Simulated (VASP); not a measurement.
# HfRu (Pm-3m) in VASP: single point with PBEsol

Aim: the single point of HfRu with PBEsol.

All numbers are computed with VASP 6.6.1; they aren't measurements. Logs are shortened: lines on timing, memory, paths and dates and some standing lists are left out, and cuts for length are marked.

### Step 1. The cell of the first run

It takes space group Pm-3m (No. 221, cubic). The conventional cell has a = 3.225 Å, b = 3.225 Å, c = 3.225 Å, α = 90.00°, β = 90.00°, γ = 90.00°. Within 3.7 Å of Hf (site symmetry m-3m) lie 8 Ru at 2.79 Å and 6 Hf at 3.23 Å. Within 3.7 Å of Ru (site symmetry m-3m) lie 8 Hf at 2.79 Å and 6 Ru at 3.23 Å.

### Step 2. Single point, PBEsol

Input file INCAR:

```
ALGO = Normal
EDIFF = 1E-7
ENCUT = 520
GGA = PS
ISIF = 2
ISMEAR = -1
LASPH = True
LCHARG = True
LELF = True
LREAL = False
LVHAR = True
LWAVE = False
NBANDS = 19
NELM = 100
PREC = Accurate
SIGMA = 0.08
```

Input file KPOINTS:

```
k-points
0
Gamma
  11 11 11
```

Input file POSCAR:

```
HfRu
1.0
    3.2250000000      0.0000000000      0.0000000000
    0.0000000000      3.2250000000      0.0000000000
    0.0000000000      0.0000000000      3.2250000000
Hf Ru
1 1
Direct
    0.0000000000      0.0000000000      0.0000000000
    0.5000000000      0.5000000000      0.5000000000
```

Potentials or basis: VASP PAW PBE potentials, release 64 (Hf_pv, Ru_pv).

The run is started by

```bash
cat potpaw_PBE.64/Hf_pv/POTCAR potpaw_PBE.64/Ru_pv/POTCAR > POTCAR
mpirun -np 1 vasp_std > vasp.out
```

OUTCAR:

```text
EDIFF = 1E-7
   ENCUT = 520
   GGA = PS
   ISIF = 2
   ISMEAR = -1
   LASPH = True
   LREAL = False
   NELM = 100
   PREC = Accurate

 ion  position               nearest neighbor table
   1  0.000  0.000  0.000-   2 2.79   2 2.79   2 2.79   2 2.79   2 2.79   2 2.79   2 2.79   2 2.79

   2  0.500  0.500  0.500-   1 2.79   1 2.79   1 2.79   1 2.79   1 2.79   1 2.79   1 2.79   1 2.79

  LATTYP: Found a simple cubic cell.
 ALAT       =     3.2250000000

  Lattice vectors:

 A1 = (   3.2250000000,   0.0000000000,   0.0000000000)
 A2 = (   0.0000000000,   3.2250000000,   0.0000000000)
 A3 = (   0.0000000000,   0.0000000000,   3.2250000000)

Analysis of symmetry for initial positions (statically):
=====================================================================
 Subroutine PRICEL returns:
 Original cell was already a primitive cell.

 Routine SETGRP: Setting up the symmetry group for a
 simple cubic supercell.

 Subroutine GETGRP returns: Found 48 space group operations
 (whereof 48 operations were pure point group operations)
 out of a pool of 48 trial point group operations.

The static configuration has the point symmetry O_h .

Analysis of symmetry for dynamics (positions and initial velocities):
=====================================================================
 Subroutine PRICEL returns:
 Original cell was already a primitive cell.

 Routine SETGRP: Setting up the symmetry group for a
 simple cubic supercell.

 Subroutine GETGRP returns: Found 48 space group operations
 (whereof 48 operations were pure point group operations)
 out of a pool of 48 trial point group operations.

The dynamic configuration has the point symmetry O_h .

 Subroutine INISYM returns: Found 48 space group operations
 (whereof 48 operations are pure point group operations),
 and found     1 'primitive' translations

----------------------------------------------------------------------------------------

                                     Primitive cell

  volume of cell :      33.5420

  direct lattice vectors                    reciprocal lattice vectors
     3.225000000  0.000000000  0.000000000     0.310077519  0.000000000  0.000000000
     0.000000000  3.225000000  0.000000000     0.000000000  0.310077519  0.000000000
     0.000000000  0.000000000  3.225000000     0.000000000  0.000000000  0.310077519

  length of vectors
     3.225000000  3.225000000  3.225000000     0.310077519  0.310077519  0.310077519

  position of ions in fractional coordinates (direct lattice)
     0.000000000  0.000000000  0.000000000
     0.500000000  0.500000000  0.500000000

  ion indices of the primitive-cell ions
   primitive index   ion index
                 1           1
                 2           2

----------------------------------------------------------------------------------------

 KPOINTS: k-points

Automatic generation of k-mesh.
 Grid dimensions read from file:
 generate k-points for:   11   11   11

 Generating k-lattice:

  Cartesian coordinates                     Fractional coordinates (reciprocal lattice)
     0.028188865  0.000000000  0.000000000     0.090909091  0.000000000  0.000000000
     0.000000000  0.028188865  0.000000000     0.000000000  0.090909091  0.000000000
     0.000000000  0.000000000  0.028188865     0.000000000  0.000000000  0.090909091

  Length of vectors
     0.028188865  0.028188865  0.028188865

  Shift w.r.t. Gamma in fractional coordinates (k-lattice)
     0.000000000  0.000000000  0.000000000

 Subroutine IBZKPT returns following result:
 ===========================================

 Found     56 irreducible k-points:

 Following reciprocal coordinates:
            Coordinates               Weight
  0.000000  0.000000  0.000000      1.000000
  0.090909  0.000000  0.000000      6.000000
  0.181818  0.000000  0.000000      6.000000
  0.272727  0.000000  0.000000      6.000000
  0.363636  0.000000  0.000000      6.000000
  0.454545  0.000000  0.000000      6.000000
[... 16 lines left out ...]
  0.181818  0.090909  0.090909     24.000000
  0.272727  0.090909  0.090909     24.000000
 [... further k-points ...]
   k-points           NKPTS =     56   k-points in BZ     NKDIM =     56   number of bands    NBANDS=     19
   number of dos      NEDOS =    301   number of ions     NIONS =      2
   total plane-waves  NPLWV =  13824
   dimension x,y,z NGX =    24 NGY =   24 NGZ =   24
   dimension x,y,z NGXF=    48 NGYF=   48 NGZF=   48
   ions per type =               1   1
   NGX,Y,Z   is equivalent  to a cutoff of  12.37, 12.37, 12.37 a.u.
   NGXF,Y,Z  is equivalent  to a cutoff of  24.74, 24.74, 24.74 a.u.
 SYSTEM =  unknown system
   PREC   = accura    normal or accurate (medium, high low for compatibility)
   ISTART =      0    job   : 0-new  1-cont  2-samecut
   ICHARG =      2    charge: 1-file 2-atom 10-const
   ISPIN  =      1    spin polarized calculation?
   LNONCOLLINEAR =      F non collinear calculations
   LSORBIT =      F    spin-orbit coupling
   LASPH  =      T    aspherical Exc in radial PAW
   ENCUT  =  520.0 eV  38.22 Ry    6.18 a.u.   6.00  6.00  6.00*2*pi/ulx,y,z
   NELM   =    100;   NELMIN=  2; NELMDL= -5     # of ELM steps
   EDIFF  = 0.1E-06   stopping-criterion for ELM
   LREAL  =      F    real-space projection
   EDIFFG = 0.1E-05   stopping-criterion for IOM
   NSW    =      0    number of steps for IOM
   IBRION =     -1    ionic relax: 0-MD 1-quasi-New 2-CG
   NFREE  =      0    steps in history (QN), initial steepest desc. (CG)
   ISIF   =      2    stress and relaxation
   ISYM   =      2    0-nonsym 1-usesym 2-fastsym
   POTIM  = 0.5000    time-step for ionic-motion
   TEBEG  =    0.0;   TEEND  =   0.0 temperature during run
   PSTRESS=    0.0 pullay stress
   NELECT =      24.0000    total number of electrons
   NUPDOWN=      -1.0000    fix difference up-down
   EMIN   =  10.00;   EMAX   =-10.00  energy-range for DOS
   EFERMI =   0.00;   METHOD = LEGACY
   ISMEAR =    -1;   SIGMA  =   0.08  broadening in eV -4-tet -1-fermi 0-gaus
   EFERMI_NEDOS =   21; number of points for ismear=-14 and -15
   IALGO  =     38    algorithm
   IMIX   =      4    mixing-type and parameters
     AMIX     =   0.40;   BMIX     =  1.00
     AMIX_MAG =   1.60;   BMIX_MAG =  1.00
  volume/ion in A,a.u.               =      16.77       113.18
  Fermi-wavevector in a.u.,A,eV,Ry     =   1.464251  2.767033 29.171312  2.144031
  Thomas-Fermi vector in A             =   2.580249
   LORBIT       =      0    0 simple, 1 ext, 2 COOP (PROOUT), +10 PAW based schemes
   GGA     = PS    functional components
   LHFCALC =     F    Hartree Fock is set to
   AEXX    =    0.0000 exact exchange contribution
   IVDW    =     0    specifies the selected vdW correction
   LEPSILON=     F    determine dielectric tensor
   LRPA    =     F    only Hartree local field effects (RPA)
 non-spin polarized calculation
  energy-cutoff  :      520.00
  volume of cell :       33.54
 maximum number of plane-waves:       919
 NGX is ok and might be reduce to    24
   NGX = 11   NGY = 11   NGZ = 11

 number of electron      24.0000010 magnetization

 Free energy of the ion-electron system (eV)
  ---------------------------------------------------
  ext. energy  EPLUGINS =         0.00000000
  ---------------------------------------------------
  free energy    TOTEN  =       -22.24637471 eV

  energy without entropy =      -22.23605426  energy(sigma->0) =      -22.24121448

 E-fermi :   8.4200     XC(G=0): -12.8929

 val. band max:        8.4158191221   @ k =   0.4545   0.0909   0.0909
 cond. band min:       8.5470003408   @ k =   0.3636   0.0909   0.0000
 fundamental gap:      0.1311812186
 Fermi energy:         8.4200264528

 k-point     1 :       0.0000    0.0000    0.0000
  band No.  band energies     occupation
      1     -34.0846      2.00000
      2     -34.0846      2.00000
      3     -34.0846      2.00000
      4     -21.9276      2.00000
      5     -21.9276      2.00000
      6     -21.9276      2.00000
[... 11 lines left out ...]
     18      16.9585      0.00000
     19      16.9585      0.00000

 k-point     2 :       0.0909    0.0000    0.0000
  band No.  band energies     occupation
      1     -34.0912      2.00000
      2     -34.0836      2.00000
      3     -34.0836      2.00000
      4     -21.9615      2.00000
      5     -21.9269      2.00000
      6     -21.9269      2.00000
[... 11 lines left out ...]
     18      16.4142      0.00000
     19      17.8824      0.00000

 k-point     3 :       0.1818    0.0000    0.0000
  band No.  band energies     occupation
      1     -34.1088      2.00000
      2     -34.0809      2.00000
      3     -34.0809      2.00000
      4     -22.0514      2.00000
      5     -21.9249      2.00000
      6     -21.9249      2.00000
[... 11 lines left out ...]
     18      15.2841      0.00000
     19      19.6152      0.00000

 k-point     4 :       0.2727    0.0000    0.0000
  band No.  band energies     occupation
      1     -34.1319      2.00000
      2     -34.0774      2.00000
      3     -34.0774      2.00000
      4     -22.1669      2.00000
      5     -21.9223      2.00000
      6     -21.9223      2.00000
[... 11 lines left out ...]
     18      14.4056      0.00000
     19      19.4377      0.00000

 k-point     5 :       0.3636    0.0000    0.0000
  band No.  band energies     occupation
      1     -34.1530      2.00000
      2     -34.0742      2.00000
      3     -34.0742      2.00000
      4     -22.2709      2.00000
      5     -21.9199      2.00000
      6     -21.9199      2.00000
[... 11 lines left out ...]
     18      14.3132      0.00000
     19      19.4376      0.00000
[... 334 lines left out ...]
      2     -34.1695      2.00000
      3     -34.0636      2.00000
      4     -22.2444      2.00000
      5     -22.2413      2.00000
      6     -21.8788      2.00000
[... 11 lines left out ...]
     18      14.6363      0.00000
     19      18.4223      0.00000

 k-point    22 :       0.0909    0.0909    0.0909
  band No.  band energies     occupation
      1     -34.0904      2.00000
      2     -34.0904      2.00000
      3     -34.0873      2.00000
      4     -21.9694      2.00000
      5     -21.9535      2.00000
      6     -21.9535      2.00000
[... 11 lines left out ...]
     18      17.8017      0.00000
     19      17.8017      0.00000

 k-point    23 :       0.1818    0.0909    0.0909
  band No.  band energies     occupation
      1     -34.1079      2.00000
      2     -34.0877      2.00000
      3     -34.0862      2.00000
      4     -22.0477      2.00000
      5     -21.9565      2.00000
      6     -21.9517      2.00000
[... 11 lines left out ...]
     18      16.6643      0.00000
     19      19.0762      0.00000

 k-point    24 :       0.2727    0.0909    0.0909
  band No.  band energies     occupation
      1     -34.1315      2.00000
      2     -34.0840      2.00000
      3     -34.0838      2.00000
      4     -22.1588      2.00000
      5     -21.9497      2.00000
      6     -21.9493      2.00000
[... 11 lines left out ...]
     18      15.5149      0.00000
     19      19.4366      0.00000

 [... further k-points ...]

------------------------ aborting loop because EDIFF is reached ----------------------------------------

  FORCE on cell =-STRESS in cart. coord.  units (eV):
  Direction    XX          YY          ZZ          XY          YZ          ZX
  --------------------------------------------------------------------------------------
  -------------------------------------------------------------------------------------
  Total       -0.8612221     -0.8612221     -0.8612221     -0.0000000     -0.0000000      0.0000000
  in kB      -41.1373744    -41.1373744    -41.1373744     -0.0000000     -0.0000000      0.0000000
  external PRESSURE =     -41.1373744 kB  Pullay stress =       0.0000000 kB

 VOLUME and BASIS-vectors are now :
 -----------------------------------------------------------------------------
  energy-cutoff  :      520.00
  volume of cell :       33.54
      direct lattice vectors                 reciprocal lattice vectors
     3.225000000  0.000000000  0.000000000     0.310077519  0.000000000  0.000000000
     0.000000000  3.225000000  0.000000000     0.000000000  0.310077519  0.000000000
     0.000000000  0.000000000  3.225000000     0.000000000  0.000000000  0.310077519

 POSITION                                       TOTAL-FORCE (eV/Angst)
 -----------------------------------------------------------------------------------
      0.00000      0.00000      0.00000         0.000000      0.000000      0.000000
      1.61250      1.61250      1.61250         0.000000      0.000000      0.000000
 -----------------------------------------------------------------------------------
    total drift:                                0.000000      0.000000     -0.000000

  FREE ENERGIE OF THE ION-ELECTRON SYSTEM (eV)
  ---------------------------------------------------
  free  energy   TOTEN  =       -22.2463747056 eV

  energy  without entropy=      -22.2360542552  energy(sigma->0) =      -22.24121448
```

Run time: 17 s. Hardware: 1 thread of Intel Xeon Platinum 8559C (Emerald Rapids), shared host; peak memory 0.16 GiB.

Results:

* Free energy: -22.2464 eV
* Pressure: -4.1 GPa
* Band gap on the k mesh: zero (bands 12 and 13 overlap by 1.27 eV)

Caveat: the cell stands under tension; the PAW data sets were made with another functional, which shifts forces and pressure a little; spin-orbit coupling is left out, which moves the levels of the heavy elements.

The gap in the log of VASP goes by the Fermi energy; the results here count the filled bands.